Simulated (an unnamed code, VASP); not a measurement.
## Cross-check of H11C5 (amorphous polyisobutylene at 250 K) between VASP and the unnamed code

Aim: how closely do two programs agree when they are given the same cell, functional and k mesh? Of the first pair: The structure shown is the start of the unnamed-code relaxation below; VASP solves that cell, so the two are compared at the walk's first step.

Calculated with the unnamed code; plane waves, with VASP 6.6.1 beside it; PBE with D4.

**1. The starting structure**

The cell holds 128 atoms: 40 C and 88 H. Its edges and angles: a = 10.218 Å, b = 10.218 Å, c = 10.218 Å, α = 90.0°, β = 90.0°, γ = 90.0°. As first built, before any earlier steps moved the atoms or strained the cell (in the runner's words): 4 polyisobutylene chains of 2 units placed at random, at 0.886 g/cm^3; overlaps pushed apart, then 20 ps at 800 K with MMFF94 bonds, angles, torsions, charges and radii (Halgren, J. Comput. Chem. 17, 490 (1996)) in harmonic and 12-6 forms; charges of ions scaled by 0.8. Snapshot after 30 ps at 250 K and fixed volume.

**2. The unnamed code: relaxation, PBE with D4**

The unnamed code runs on its default PAW (the set named soft_2) files.

The two programs are compared at the cell with which this relaxation starts, whose forces are those of its first step.

Contents of input.yaml:

```yaml
crystal:
  lattice:
    - [10.21753, 0.0, 0.0]
    - [0.0, 10.21753, 0.0]
    - [0.0, 0.0, 10.21753]
  atoms:
    - { symbol: C, position: [0.26737, 0.88103, 0.42798] }
    - { symbol: C, position: [0.19127, 0.8045, 0.32991] }
    - { symbol: C, position: [0.18371, 0.6588, 0.35994] }
    - { symbol: C, position: [0.09268, 0.63553, 0.47517] }
    - { symbol: C, position: [0.32808, 0.61936, 0.39807] }
    - { symbol: C, position: [0.14181, 0.56842, 0.24036] }
    - { symbol: C, position: [0.01166, 0.59086, 0.16396] }
    - { symbol: C, position: [0.98864, 0.46861, 0.0738] }
    - { symbol: C, position: [0.89016, 0.59847, 0.24837] }
    - { symbol: C, position: [0.02711, 0.71168, 0.07625] }
    - { symbol: H, position: [0.24594, 0.98445, 0.4244] }
    - { symbol: H, position: [0.23711, 0.84821, 0.52303] }
    - { symbol: H, position: [0.3717, 0.87899, 0.41433] }
    - { symbol: H, position: [0.24242, 0.81053, 0.23914] }
    - { symbol: H, position: [0.09439, 0.84716, 0.32033] }
    - { symbol: H, position: [0.05269, 0.53854, 0.47622] }
    - { symbol: H, position: [0.1473, 0.64979, 0.56931] }
    - { symbol: H, position: [0.00801, 0.69719, 0.46586] }
    - { symbol: H, position: [0.36898, 0.65265, 0.48856] }
    - { symbol: H, position: [0.3311, 0.51592, 0.40086] }
    - { symbol: H, position: [0.39133, 0.65329, 0.32246] }
    - { symbol: H, position: [0.22764, 0.54592, 0.17582] }
    - { symbol: H, position: [0.13495, 0.46787, 0.28409] }
    - { symbol: H, position: [0.89438, 0.48004, 0.01229] }
    - { symbol: H, position: [0.99563, 0.37784, 0.13142] }
    - { symbol: H, position: [0.06645, 0.47172, 0.99823] }
    - { symbol: H, position: [0.87792, 0.69571, 0.291] }
    - { symbol: H, position: [0.89424, 0.52438, 0.33196] }
    - { symbol: H, position: [0.79607, 0.58183, 0.19478] }
    - { symbol: H, position: [0.93886, 0.72642, 0.01721] }
[... 92 atom lines left out ...]
    - { symbol: H, position: [0.71313, 0.39501, 0.65705] }
    - { symbol: H, position: [0.79828, 0.48189, 0.52786] }
    - { symbol: H, position: [0.63619, 0.4538, 0.51837] }
    - { symbol: H, position: [0.90682, 0.64261, 0.67875] }
    - { symbol: H, position: [0.81788, 0.72074, 0.78836] }
    - { symbol: H, position: [0.83659, 0.55403, 0.81347] }
kpoints:
  mp_grid: { grid: [1, 1, 1] }
hamiltonian:
  xc: pbe
  dispersion: d4
scf:
  occupations: { method: fixed }
output:
  forces: true
relax:
  f_tol: 0.05
  max_steps: 150
  cell: {}
```

The run is started by

```sh
> dft run input.yaml --threads 4 --pin off --max-ram 8192MiB --backend cpu --events-out ev --progress --plain --runs-dir out
```

Numbers of over 12 decimals in the logs are rounded to 6 here.

The program printed:

```text
Engine: dft, x86_64-unknown-linux-gnu
Pseudopotentials: kind: paw
Pseudopotential: C, paw, valence charge 4, recommended cutoff 420 eV (normal), C.paw
Pseudopotential: H, paw, valence charge 1, recommended cutoff 420 eV (normal), H.paw
Functional definition: PBE
  parameter kappa = 0.804
  parameter beta = 0.066725
  exchange = pbe_x(kappa = kappa, mu = beta*pi^2/3)
  correlation = pbe_c(beta = beta)
Crystal: 128 atoms, lattice volume = 1066.689 Å³
Basis set: ecut = 420 eV, 20815 PW (Γ), exchange–correlation on 144×144×144 points (8 copies of the dense FFT grid, shifted against one another)
Bands: 252, of which v1, the nominal top of the filled ones, is band 124 counted from 1 (123 counted from 0)
Symmetry: 1 space group operations
Space group: P1 (ITA 1), of the structure as read, at distance tolerance 1.0e-4 Å
k-points: 1
Non-local potential: C, projectors of the file, l = 0: 2, l = 1: 2, l = 2: 1
Non-local potential: H, projectors of the file, l = 0: 2, l = 1: 1
PAW form: soft (Blöchl's): semilocal exchange-correlation on the pseudo side does not see the compensation charge
PAW one-centre angular grid: C, 110 points (default); XC on 64 Gauss nodes
PAW one-centre angular grid: H, 110 points (default); XC on 64 Gauss nodes
Initial density: superposition of atomic densities (neutral atoms: chi_scale 0, normalization atom), corrected by the library's trained network
Initial wavefunctions: pseudopotential atomic-orbital guess
Functional: x = pbe(κ = 0.804, μ = 0.219515), c = pbe(β = 0.066725)
SCF iter   1: F=—  HF=-11458.400017 eV  |F-HF|=—  |Δ(HF+E_count)|=         —  Δρ=4.43e-3  dr2=2.08e-1  ethr=1.77e-3  ⟨swp⟩=5.0  Hψ=801  notcnv=0  defer=123
preconditioner: auto → Resta (q_TF=auto, 2.139 Å⁻¹)  ε∞=2.3  [insulator: Δε(μ)=5.615 eV  Ē_g=15.893 eV  n_scr=178 (ndim 8)  ℏωp=17.9 eV  f_vac=0.157  ε∞_Penn≈2.3]
SCF iter   2: F=—  HF=-11458.381508 eV  |F-HF|=—  |Δ(HF+E_count)|=   1.85e-2  Δρ=1.76e-3  dr2=3.04e-2  ethr=8.38e-5  ⟨swp⟩=3.0  Hψ=386  notcnv=0  defer=126
SCF iter   3: F=—  HF=-11458.394406 eV  |F-HF|=—  |Δ(HF+E_count)|=   1.29e-2  Δρ=6.29e-4  dr2=4.21e-3  ethr=1.22e-5  ⟨swp⟩=4.0  Hψ=258  notcnv=0  defer=32
automatic band count: iteration 3 solves 158 bands in place of 252: the levels show a gap, and the empty bands left out lie too high to hold charge; the band table lists the bands solved (type scf.n_extra_bands for more)
SCF iter   4: F=—  HF=-11458.397893 eV  |F-HF|=—  |Δ(HF+E_count)|=   3.49e-3  Δρ=1.40e-4  dr2=2.26e-4  ethr=1.70e-6  ⟨swp⟩=2.0  Hψ=220  notcnv=0  defer=32
SCF iter   5: F=—  HF=-11458.398182 eV  |F-HF|=—  |Δ(HF+E_count)|=   2.89e-4  Δρ=5.05e-5  dr2=3.48e-5  ethr=9.12e-8  ⟨swp⟩=2.0  Hψ=256  notcnv=0  defer=32
SCF iter   6: F=—  HF=-11458.399029 eV  |F-HF|=—  |Δ(HF+E_count)|=   8.48e-4  Δρ=1.28e-5  dr2=1.66e-6  ethr=1.40e-8  ⟨swp⟩=2.0  Hψ=280  notcnv=0  defer=32
SCF iter   7: F=—  HF=-11458.399031 eV  |F-HF|=—  |Δ(HF+E_count)|=   1.55e-6  Δρ=3.33e-6  dr2=1.16e-7  ethr=6.69e-10  ⟨swp⟩=2.0  Hψ=254  notcnv=0  defer=32
SCF iter   8: F=-11458.399031 eV  HF=-11458.399031 eV  |F-HF|=2.52e-9  |Δ(HF+E_count)|=   1.26e-7  Δρ=1.29e-6  dr2=2.09e-8  ethr=4.03e-11  ⟨swp⟩=4.0  Hψ=502  notcnv=0
SCF 1 converged in 8 iterations: F = -11458.399031 eV  dr2 = 2.09e-8
  greatest PAW one-centre occupation: 0.667 electrons in one spin orbital (limit 2), on the C atom at site 73 (counted from 0), in its partial waves of l = 0
relax step   1: F+E_penalty+E_count = -11458.39903080 eV  Δ(F+E_penalty+E_count) = +0.000e0 eV  max|allowed force component| = 2.768e0 eV/Å  Δτ_max = 0.0000 Å  P = +2.351 GPa  Ω = 1066.689 Å³  (8 SCF iters, dr2 threshold 1.00e-7 eV, accepted)
Crystal: 128 atoms, lattice volume = 1088.116 Å³
Basis set: ecut = 420 eV, 21271 PW (Γ), exchange–correlation on 144×144×144 points (8 copies of the dense FFT grid, shifted against one another)
Initial density: handed on by an earlier stage of this run
Initial wavefunctions: those handed on with the density
iter 1 solved again at ethr=1.06e-3 eV; its pass at ethr=3.10e-3 eV (dr2=2.64e0 eV) is discarded
SCF iter   1: F=—  HF=-11462.332840 eV  |F-HF|=—  |Δ(HF+E_count)|=         —  Δρ=2.16e-2  dr2=2.66e0  ethr=1.06e-3  ⟨swp⟩=1.0  Hψ=650  notcnv=0  defer=27
automatic band count: iteration 1 solves 158 bands in place of 252: the levels show a gap, and the empty bands left out lie too high to hold charge; the band table lists the bands solved (type scf.n_extra_bands for more)
preconditioner: auto → Resta (q_TF=auto, 2.132 Å⁻¹)  ε∞=3.0  [insulator: Δε(μ)=5.699 eV  Ē_g=12.679 eV  n_scr=178 (ndim 8)  ℏωp=17.7 eV  f_vac=0.179  ε∞_Penn≈3.0]
SCF iter   2: F=—  HF=-11461.860143 eV  |F-HF|=—  |Δ(HF+E_count)|=   4.73e-1  Δρ=1.06e-2  dr2=5.48e-1  ethr=1.06e-3  ⟨swp⟩=2.0  Hψ=180  notcnv=0  defer=32
[...]
- { symbol: H, position: [0.236827, 0.572684, 0.187647] }
    - { symbol: H, position: [0.151312, 0.482559, 0.302664] }
    - { symbol: H, position: [0.923165, 0.472579, 0.034886] }
    - { symbol: H, position: [1.006356, 0.383981, 0.160087] }
    - { symbol: H, position: [0.098788, 0.454312, 1.034298] }
    - { symbol: H, position: [0.894761, 0.708176, 0.303015] }
    - { symbol: H, position: [0.895872, 0.538042, 0.333020] }
    - { symbol: H, position: [0.811228, 0.602516, 0.195536] }
    - { symbol: H, position: [0.944920, 0.706791, 0.013551] }
    - { symbol: H, position: [0.120883, 0.699871, 0.019447] }
    - { symbol: H, position: [0.032615, 0.803849, 0.125808] }
    - { symbol: C, position: [0.295262, 0.209244, 0.130328] }
    - { symbol: C, position: [0.434639, 0.149048, 0.142351] }
    - { symbol: C, position: [0.552198, 0.243558, 0.129696] }
    - { symbol: C, position: [0.555341, 0.293320, -0.010314] }
    - { symbol: C, position: [0.534552, 0.361432, 0.219051] }
    - { symbol: C, position: [0.686715, 0.169784, 0.151820] }
    - { symbol: C, position: [0.744052, 0.127208, 0.285605] }
    - { symbol: C, position: [0.647494, 0.050902, 0.368763] }
    - { symbol: C, position: [0.864181, 0.037308, 0.257510] }
    - { symbol: C, position: [0.795315, 0.243399, 0.363954] }
    - { symbol: H, position: [0.275363, 0.279859, 0.207536] }
    - { symbol: H, position: [0.278384, 0.259243, 0.037742] }
    - { symbol: H, position: [0.219944, 0.133344, 0.137009] }
    - { symbol: H, position: [0.446217, 0.073055, 0.068073] }
    - { symbol: H, position: [0.442693, 0.098434, 0.235256] }
    - { symbol: H, position: [0.462791, 0.344778, -0.037802] }
    - { symbol: H, position: [0.569973, 0.212632, 0.921444] }
    - { symbol: H, position: [0.637308, 0.361371, 0.977187] }
    - { symbol: H, position: [0.622501, 0.423319, 0.218200] }
    - { symbol: H, position: [0.449072, 0.421612, 0.187543] }
    - { symbol: H, position: [0.517265, 0.332859, 0.319379] }
    - { symbol: H, position: [0.682225, 0.082086, 0.090668] }
    - { symbol: H, position: [0.764137, 0.229951, 0.108594] }
[...]
- { symbol: C, position: [0.429910, 0.231685, 0.635479] }
    - { symbol: C, position: [0.307765, 0.176449, 0.700479] }
    - { symbol: C, position: [0.179538, 0.260792, 0.691329] }
    - { symbol: C, position: [0.132627, 0.274133, 0.549981] }
    - { symbol: C, position: [0.207570, 0.398315, 0.742922] }
    - { symbol: C, position: [0.067680, 0.207886, 0.778120] }
    - { symbol: C, position: [0.019849, 0.064950, 0.779937] }
    - { symbol: C, position: [0.985138, 0.010475, 0.646104] }
    - { symbol: C, position: [0.119645, -0.027917, 0.847708] }
    - { symbol: C, position: [0.892399, 0.066747, 0.860272] }
[...]
- { symbol: C, position: [0.569049, 0.778832, 0.104584] }
    - { symbol: C, position: [0.607576, 0.697738, 0.987066] }
    - { symbol: C, position: [0.525652, 0.723025, 0.861474] }
    - { symbol: C, position: [0.378661, 0.695403, 0.887669] }
    - { symbol: C, position: [0.535761, 0.865519, 0.819257] }
    - { symbol: C, position: [0.567850, 0.624822, 0.754773] }
    - { symbol: C, position: [0.697216, 0.632463, 0.675243] }
    - { symbol: C, position: [0.691155, 0.742964, 0.575389] }
    - { symbol: C, position: [0.707145, 0.503317, 0.600513] }
    - { symbol: C, position: [0.824273, 0.645310, 0.757581] }
[...]
- { symbol: H, position: [0.776513, 0.735351, 0.510785] }
    - { symbol: H, position: [0.693519, 0.839392, 0.620123] }
    - { symbol: H, position: [0.715959, 0.419869, 0.666483] }
    - { symbol: H, position: [0.794592, 0.502059, 0.538363] }
    - { symbol: H, position: [0.618884, 0.488979, 0.538621] }
    - { symbol: H, position: [0.912143, 0.636432, 0.696279] }
    - { symbol: H, position: [0.829473, 0.739965, 0.806203] }
    - { symbol: H, position: [0.832162, 0.568942, 0.831471] }
```

It took 3.5 min on 4 threads of Intel Xeon Platinum 8259CL at 2.50GHz (Skylake/Cascade Lake), shared host; peak memory 1.1 GiB.

**3. VASP: single point, PBE with D4, start cell, pair 1**

The same cell, functional and mesh now go to VASP, with its own data sets.

Lines of VASP's logs that name or quote its potential files are left out.

Contents of INCAR:

```
SYSTEM = H11C5
PREC = Accurate
ENCUT = 520
EDIFF = 1E-06
NELM = 120
ISMEAR = 0
SIGMA = 0.01
LREAL = Auto
ALGO = Normal
GGA = PE
IVDW = 13
NBANDS = 224
LORBIT = 11
LWAVE = .FALSE.
LCHARG = .FALSE.
ISIF = 2
LASPH = .TRUE.
GGA_COMPAT = .FALSE.
EFERMI = MIDGAP
NCORE = 4
```

Contents of POSCAR:

```
H11C5
1.0
   10.2175300000      0.0000000000      0.0000000000
    0.0000000000     10.2175300000      0.0000000000
    0.0000000000      0.0000000000     10.2175300000
C H
40 88
Direct
    0.2673738174      0.8810348489      0.4279801478
    0.1912693185      0.8044997176      0.3299133939
    0.1837136764      0.6587991423      0.3599402204
    0.0926838482      0.6355254156      0.4751735498
    0.3280832060      0.6193571245      0.3980707666
    0.1418053091      0.5684152628      0.2403614181
    0.0116564375      0.5908570858      0.1639633062
    0.9886440265      0.4686064049      0.0738045301
    0.8901564272      0.5984714505      0.2483672668
    0.0271102703      0.7116788500      0.0762513054
    0.2975572374      0.2216974161      0.1816975336
    0.4349192026      0.1725759552      0.2071831450
    0.5487040410      0.2637428028      0.1588055039
    0.5202822991      0.2916556154      0.0174993369
    0.5523252684      0.3940189067      0.2255045985
    0.6856060124      0.1963488240      0.1567208513
    0.7510034225      0.1425687030      0.2793923776
    0.6712287608      0.0340493250      0.3514743779
    0.8862807352      0.0873205168      0.2434737163
    0.7703623087      0.2433073355      0.3831160760
    0.4500989965      0.1839975023      0.6505877644
    0.3093898428      0.1529038819      0.6954029007
    0.2017806652      0.2575965033      0.6665896748
    0.1607139886      0.2510782939      0.5243537332
    0.2504812807      0.4008894518      0.6952267329
    0.0807827332      0.2460770852      0.7599977685
    0.0129483349      0.1144210000      0.7969342884
    0.9655562548      0.0328650858      0.6804188488
    0.0996620514      0.0321799887      0.8882577296
    0.8975163273      0.1493609512      0.8860262705
[... 92 atom lines left out ...]
    0.7131273410      0.3950074039      0.6570472511
    0.7982751213      0.4818875012      0.5278575155
    0.6361909385      0.4537985208      0.5183738144
    0.9068238606      0.6426112769      0.6787452545
    0.8178786850      0.7207417057      0.7883607878
    0.8365916224      0.5540282240      0.8134744894
```

Contents of KPOINTS:

```
Automatic mesh
0
Gamma
1 1 1
0 0 0
```

Potentials, in the order of the species: C and H (PBE family, release 64).

The run is started by

```sh
> mpirun -np 16 vasp_gam
```

The program printed:

```text
[banner, memory and clock lines left out]
running   16 mpi-ranks, on    1 nodes
[...]
LDA part: xc-table for (Slater+PW92), standard interpolation
 POSCAR, INCAR and KPOINTS ok, starting setup
[...]
entering main loop
       N       E                     dE             d eps       ncg     rms          rms(c)
DAV:   1     0.136400651104E+04    0.13640E+04   -0.12073E+05   456   0.100E+03
DAV:   2    -0.578188856392E+03   -0.19422E+04   -0.18201E+04   560   0.237E+02
DAV:   3    -0.753841210378E+03   -0.17565E+03   -0.17398E+03   584   0.699E+01
DAV:   4    -0.758003283767E+03   -0.41621E+01   -0.41513E+01   568   0.123E+01
[...]
DAV:  15    -0.684859851169E+03    0.15312E-04   -0.37250E-05   528   0.205E-02    0.836E-03
DAV:  16    -0.684859849596E+03    0.15734E-05   -0.16710E-05   584   0.118E-02    0.695E-03
DAV:  17    -0.684859849955E+03   -0.35913E-06   -0.76767E-06   568   0.857E-03
   1 F= -.69085747E+03 E0= -.69085747E+03  d E =0.000000E+00
```

Hardware: 16 MPI ranks of Intel Xeon Platinum 8259CL at 2.50GHz (Skylake/Cascade Lake), shared host.

[end of part 1 of 2]

[Lines on the potential files, build, host, timing and source positions are cut from VASP's logs without a mark.]

[Logs are printed without paths, hosts, clocks, repeated set-up lines and the standing remarks that a program may print on its own settings, such as how far it seeks lower states.]

[Hosts, paths, dates, database ids (printed as entryN), source tags and the programs' standing remarks are cut or masked in the printed files.]

[VASP runs that did not converge can be left out without a line of their own.]

[The MMFF94 radii named for the starting cell were scaled by 0.96; in molecules described by MMFF94, hydrogen bound to N, O or S took a small fixed 12-6 site in their place.]
